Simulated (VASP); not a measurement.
# TiCd (P4/nmm) in VASP: single point with PBE

Aim: the single point of TiCd with PBE.

Program: VASP 6.6.1. These are calculated values, not measurements. Logs are shortened: lines on timing, memory, paths and dates and some standing lists are left out, and cuts for length are marked.

## (1) Starting point

The structure is tetragonal, space group P4/nmm (No. 129). The conventional cell has a = 2.907 Å, b = 2.907 Å, c = 9.089 Å, α = 90.00°, β = 90.00°, γ = 90.00°. Ti (site symmetry 4mm) is surrounded by 8 Ti at 2.84 to 2.91 Å and 4 Cd at 3.11 Å. Around Cd (site symmetry 4mm) lie 8 Cd at 2.91 to 3.21 Å and 4 Ti at 3.11 Å.

## (2) Single point, PBE

The input, INCAR:

```
SYSTEM = TiCd
ALGO = Fast
EDIFF = 1E-7
ENCUT = 520
GGA = PE
ISIF = 2
ISMEAR = 0
LASPH = .True.
LCHARG = .False.
LREAL = .False.
LWAVE = .False.
NBANDS = 32
NELM = 100
PREC = Accurate
SIGMA = 0.1
```

The input, KPOINTS:

```
k-points
0
Gamma
  14 14 6
  0 0 0
```

The input, POSCAR:

```
TiCd
1.0
    2.9068603501      0.0000000000      0.0000000000
    0.0000000000      2.9068603501      0.0000000000
    0.0000000000      0.0000000000      9.0889464419
Ti Cd
2 2
Direct
    0.0000000000      0.5000000000      0.6076424161
    0.5000000000      0.0000000000      0.3923575839
    0.0000000000      0.5000000000      0.1353781479
    0.5000000000      0.0000000000      0.8646218521
```

Potentials or basis: VASP PAW PBE potentials, release 64 (Ti_sv, Cd).

Run with:

```
$ cat potpaw_PBE.64/Ti_sv/POTCAR potpaw_PBE.64/Cd/POTCAR > POTCAR
$ mpirun -np 1 vasp_std > vasp.out
```

OUTCAR:

```text
SYSTEM = TiCd
   EDIFF = 1E-7
   ENCUT = 520
   GGA = PE
   ISIF = 2
   ISMEAR = 0
   LASPH = .True.
   LREAL = .False.
   NELM = 100
   PREC = Accurate

 ion  position               nearest neighbor table
   1  0.000  0.500  0.608-   2 2.84   2 2.84   2 2.84   2 2.84   4 3.11   4 3.11   4 3.11   4 3.11

   2  0.500  0.000  0.392-   1 2.84   1 2.84   1 2.84   1 2.84   3 3.11   3 3.11   3 3.11   3 3.11

   3  0.000  0.500  0.135-   2 3.11   2 3.11   2 3.11   2 3.11   4 3.21   4 3.21   4 3.21   4 3.21

   4  0.500  0.000  0.865-   1 3.11   1 3.11   1 3.11   1 3.11   3 3.21   3 3.21   3 3.21   3 3.21

  LATTYP: Found a simple tetragonal cell.
 ALAT       =     2.9068603501
 C/A-ratio  =     3.1267227686

  Lattice vectors:

 A1 = (   2.9068603501,   0.0000000000,   0.0000000000)
 A2 = (   0.0000000000,   2.9068603501,   0.0000000000)
 A3 = (   0.0000000000,   0.0000000000,   9.0889464419)

Analysis of symmetry for initial positions (statically):
=====================================================================
 Subroutine PRICEL returns:
 Original cell was already a primitive cell.

 Routine SETGRP: Setting up the symmetry group for a
 simple tetragonal supercell.

 Subroutine GETGRP returns: Found 16 space group operations
 (whereof  8 operations were pure point group operations)
 out of a pool of 16 trial point group operations.

The static configuration has the point symmetry D_2d.
 The point group associated with its full space group is D_4h.

Analysis of symmetry for dynamics (positions and initial velocities):
=====================================================================
 Subroutine PRICEL returns:
 Original cell was already a primitive cell.

 Routine SETGRP: Setting up the symmetry group for a
 simple tetragonal supercell.

 Subroutine GETGRP returns: Found 16 space group operations
 (whereof  8 operations were pure point group operations)
 out of a pool of 16 trial point group operations.

The dynamic configuration has the point symmetry D_2d.
 The point group associated with its full space group is D_4h.

 Subroutine INISYM returns: Found 16 space group operations
 (whereof  8 operations are pure point group operations),
 and found     1 'primitive' translations

----------------------------------------------------------------------------------------

                                     Primitive cell

  volume of cell :      76.8001

  direct lattice vectors                    reciprocal lattice vectors
     2.906860350  0.000000000  0.000000000     0.344013774  0.000000000  0.000000000
     0.000000000  2.906860350  0.000000000     0.000000000  0.344013774  0.000000000
     0.000000000  0.000000000  9.088946442     0.000000000  0.000000000  0.110023753

  length of vectors
     2.906860350  2.906860350  9.088946442     0.344013774  0.344013774  0.110023753

  position of ions in fractional coordinates (direct lattice)
     0.000000000  0.500000000  0.607642416
     0.500000000  0.000000000  0.392357584
     0.000000000  0.500000000  0.135378148
     0.500000000  0.000000000  0.864621852

  ion indices of the primitive-cell ions
   primitive index   ion index
                 1           1
                 2           2
                 3           3
                 4           4

----------------------------------------------------------------------------------------

 KPOINTS: k-points

Automatic generation of k-mesh.
 Grid dimensions read from file:
 generate k-points for:   14   14    6

 Generating k-lattice:

  Cartesian coordinates                     Fractional coordinates (reciprocal lattice)
     0.024572412  0.000000000  0.000000000     0.071428571  0.000000000  0.000000000
     0.000000000  0.024572412  0.000000000     0.000000000  0.071428571  0.000000000
     0.000000000  0.000000000  0.018337292     0.000000000  0.000000000  0.166666667

  Length of vectors
     0.024572412  0.024572412  0.018337292

  Shift w.r.t. Gamma in fractional coordinates (k-lattice)
     0.000000000  0.000000000  0.000000000

 Subroutine IBZKPT returns following result:
 ===========================================

 Found    144 irreducible k-points:

 Following reciprocal coordinates:
            Coordinates               Weight
  0.000000  0.000000  0.000000      1.000000
  0.071429  0.000000  0.000000      4.000000
  0.142857  0.000000  0.000000      4.000000
  0.214286  0.000000  0.000000      4.000000
  0.285714  0.000000  0.000000      4.000000
  0.357143  0.000000  0.000000      4.000000
[... 16 lines left out ...]
  0.285714  0.214286  0.000000      8.000000
  0.357143  0.214286  0.000000      8.000000
 [... further k-points ...]
   k-points           NKPTS =    144   k-points in BZ     NKDIM =    144   number of bands    NBANDS=     32
   number of dos      NEDOS =    301   number of ions     NIONS =      4
   total plane-waves  NPLWV =  40320
   dimension x,y,z NGX =    24 NGY =   24 NGZ =   70
   dimension x,y,z NGXF=    48 NGYF=   48 NGZF=  140
   ions per type =               2   2
   NGX,Y,Z   is equivalent  to a cutoff of  13.73, 13.73, 12.80 a.u.
   NGXF,Y,Z  is equivalent  to a cutoff of  27.45, 27.45, 25.61 a.u.
 SYSTEM =  TiCd
   PREC   = accura    normal or accurate (medium, high low for compatibility)
   ISTART =      0    job   : 0-new  1-cont  2-samecut
   ICHARG =      2    charge: 1-file 2-atom 10-const
   ISPIN  =      1    spin polarized calculation?
   LNONCOLLINEAR =      F non collinear calculations
   LSORBIT =      F    spin-orbit coupling
   LASPH  =      T    aspherical Exc in radial PAW
   ENCUT  =  520.0 eV  38.22 Ry    6.18 a.u.   5.40  5.40 16.90*2*pi/ulx,y,z
   NELM   =    100;   NELMIN=  2; NELMDL= -5     # of ELM steps
   EDIFF  = 0.1E-06   stopping-criterion for ELM
   LREAL  =      F    real-space projection
   EDIFFG = 0.1E-05   stopping-criterion for IOM
   NSW    =      0    number of steps for IOM
   IBRION =     -1    ionic relax: 0-MD 1-quasi-New 2-CG
   NFREE  =      0    steps in history (QN), initial steepest desc. (CG)
   ISIF   =      2    stress and relaxation
   ISYM   =      2    0-nonsym 1-usesym 2-fastsym
   POTIM  = 0.5000    time-step for ionic-motion
   TEBEG  =    0.0;   TEEND  =   0.0 temperature during run
   PSTRESS=    0.0 pullay stress
   NELECT =      48.0000    total number of electrons
   NUPDOWN=      -1.0000    fix difference up-down
   EMIN   =  10.00;   EMAX   =-10.00  energy-range for DOS
   EFERMI =   0.00;   METHOD = LEGACY
   ISMEAR =     0;   SIGMA  =   0.10  broadening in eV -4-tet -1-fermi 0-gaus
   EFERMI_NEDOS =   21; number of points for ismear=-14 and -15
   IALGO  =     68    algorithm
   IMIX   =      4    mixing-type and parameters
     AMIX     =   0.40;   BMIX     =  1.00
     AMIX_MAG =   1.60;   BMIX_MAG =  1.00
  volume/ion in A,a.u.               =      19.20       129.57
  Fermi-wavevector in a.u.,A,eV,Ry     =   1.399699  2.645047 26.655949  1.959157
  Thomas-Fermi vector in A             =   2.522733
   LORBIT       =      0    0 simple, 1 ext, 2 COOP (PROOUT), +10 PAW based schemes
   GGA     = PE    functional components
   LHFCALC =     F    Hartree Fock is set to
   AEXX    =    0.0000 exact exchange contribution
   IVDW    =     0    specifies the selected vdW correction
   LEPSILON=     F    determine dielectric tensor
   LRPA    =     F    only Hartree local field effects (RPA)
 non-spin polarized calculation
 RMM-DIIS sequential band-by-band and
 Gauss-broadening in eV      SIGMA  =   0.10
  energy-cutoff  :      520.00
  volume of cell :       76.80
 maximum number of plane-waves:      2097
 NGX is ok and might be reduce to    24
   NGX = 11   NGY = 11   NGZ = 33

 number of electron      48.0000006 magnetization

 Free energy of the ion-electron system (eV)
  ---------------------------------------------------
  ext. energy  EPLUGINS =         0.00000000
  ---------------------------------------------------
  free energy    TOTEN  =       -17.40647377 eV

  energy without entropy =      -17.39012245  energy(sigma->0) =      -17.39829811

 E-fermi :   5.4354     XC(G=0): -11.3334

 val. band max:        5.4326331041   @ k =   0.0000   0.0000   0.0000
 cond. band min:       5.4361458623   @ k =   0.4286   0.0714   0.5000
 fundamental gap:      0.0035127583
 Fermi energy:         5.4353782017

 k-point     1 :       0.0000    0.0000    0.0000
  band No.  band energies     occupation
      1     -51.5638      2.00000
      2     -51.4600      2.00000
      3     -27.9159      2.00000
      4     -27.6552      2.00000
      5     -27.6552      2.00000
      6     -27.5625      2.00000
[... 24 lines left out ...]
     31       8.1392      0.00000
     32       8.4963      0.00000

 k-point     2 :       0.0714    0.0000    0.0000
  band No.  band energies     occupation
      1     -51.5605      2.00000
      2     -51.4593      2.00000
      3     -27.9131      2.00000
      4     -27.6829      2.00000
      5     -27.6518      2.00000
      6     -27.5530      2.00000
[... 24 lines left out ...]
     31       8.3683      0.00000
     32       8.4262      0.00000

 k-point     3 :       0.1429    0.0000    0.0000
  band No.  band energies     occupation
      1     -51.5511      2.00000
      2     -51.4575      2.00000
      3     -27.9072      2.00000
      4     -27.7457      2.00000
      5     -27.6419      2.00000
      6     -27.5632      2.00000
[... 24 lines left out ...]
     31       8.3321      0.00000
     32       8.8017      0.00000

 k-point     4 :       0.2143    0.0000    0.0000
  band No.  band energies     occupation
      1     -51.5368      2.00000
      2     -51.4555      2.00000
      3     -27.9062      2.00000
      4     -27.8231      2.00000
      5     -27.6268      2.00000
      6     -27.6159      2.00000
[... 654 lines left out ...]
     31       7.9935      0.00000
     32      10.2487      0.00000

 k-point    23 :       0.2857    0.2143    0.0000
  band No.  band energies     occupation
      1     -51.4971      2.00000
      2     -51.4461      2.00000
      3     -27.9044      2.00000
      4     -27.8671      2.00000
      5     -27.7604      2.00000
      6     -27.6630      2.00000
[... 24 lines left out ...]
     31       8.0591      0.00000
     32       9.2121      0.00000

 k-point    24 :       0.3571    0.2143    0.0000
  band No.  band energies     occupation
      1     -51.4813      2.00000
      2     -51.4458      2.00000
      3     -27.9387      2.00000
      4     -27.9330      2.00000
      5     -27.7335      2.00000
      6     -27.6668      2.00000
[... 24 lines left out ...]
     31       8.1031      0.00000
     32       8.3349      0.00000

 [... further k-points ...]

------------------------ aborting loop because EDIFF is reached ----------------------------------------

  FORCE on cell =-STRESS in cart. coord.  units (eV):
  Direction    XX          YY          ZZ          XY          YZ          ZX
  --------------------------------------------------------------------------------------
  -------------------------------------------------------------------------------------
  Total        0.1105372      0.1105372      0.1112755      0.0000000     -0.0000000      0.0000000
  in kB        2.3059895      2.3059895      2.3213911      0.0000000     -0.0000000      0.0000000
  external PRESSURE =       2.3111234 kB  Pullay stress =       0.0000000 kB

 VOLUME and BASIS-vectors are now :
 -----------------------------------------------------------------------------
  energy-cutoff  :      520.00
  volume of cell :       76.80
      direct lattice vectors                 reciprocal lattice vectors
     2.906860350  0.000000000  0.000000000     0.344013774  0.000000000  0.000000000
     0.000000000  2.906860350  0.000000000     0.000000000  0.344013774  0.000000000
     0.000000000  0.000000000  9.088946442     0.000000000  0.000000000  0.110023753

 POSITION                                       TOTAL-FORCE (eV/Angst)
 -----------------------------------------------------------------------------------
      0.00000      1.45343      5.52283        -0.000000      0.000000     -0.027228
      1.45343      0.00000      3.56612        -0.000000     -0.000000      0.027228
      0.00000      1.45343      1.23044        -0.000000      0.000000      0.010909
      1.45343      0.00000      7.85850         0.000000     -0.000000     -0.010909
 -----------------------------------------------------------------------------------
    total drift:                               -0.000000      0.000000      0.000000

  FREE ENERGIE OF THE ION-ELECTRON SYSTEM (eV)
  ---------------------------------------------------
  free  energy   TOTEN  =       -17.4064737716 eV

  energy  without entropy=      -17.3901224508  energy(sigma->0) =      -17.39829811
```

It took 15 min on 1 thread of Intel Xeon Platinum 8488C (Sapphire Rapids), shared host; peak memory 0.41 GiB.

What came out:

- Free energy: -17.4065 eV
- Pressure: 0.2 GPa
- Largest force: 0.027 eV/Å
- Band gap on the k mesh: none (metal or under the smearing width)

Forces on the atoms (eV/Å):
```
Ti   0.000  0.000 -0.027
Ti   0.000  0.000  0.027
Cd   0.000  0.000  0.011
Cd   0.000  0.000 -0.011
```

Levels at points of the mesh, in eV from the Fermi level:
| k point | band 20 | band 21 | band 22 | band 23 | band 24 | band 25 | band 26 | band 27 | band 28 | band 29 |
| --- | --- | --- | --- | --- | --- | --- | --- | --- | --- | --- |
| (0.00, 0.00, 0.00) | -5.91 | -4.89 | -1.97 | -1.48 | -0.40 | 0.00 | 1.16 | 1.16 | 1.97 | 2.40 |
| (0.50, 0.00, 0.00) | -3.11 | -2.36 | -2.36 | -1.02 | -1.02 | 0.24 | 0.24 | 1.00 | 1.00 | 1.56 |
| (0.50, 0.50, 0.00) | -2.13 | -1.35 | -1.35 | 0.69 | 0.69 | 0.96 | 0.96 | 2.03 | 2.03 | 3.52 |
| (0.00, 0.00, 0.50) | -6.61 | -3.34 | -2.87 | -1.47 | -0.91 | 0.00 | 1.17 | 1.17 | 1.88 | 2.40 |
| (0.50, 0.00, 0.50) | -3.18 | -2.01 | -2.01 | -1.50 | -1.50 | 0.27 | 0.27 | 1.00 | 1.00 | 2.35 |
| (0.50, 0.50, 0.50) | -2.13 | -1.20 | -1.20 | -0.15 | -0.15 | 2.00 | 2.00 | 2.57 | 2.57 | 2.98 |
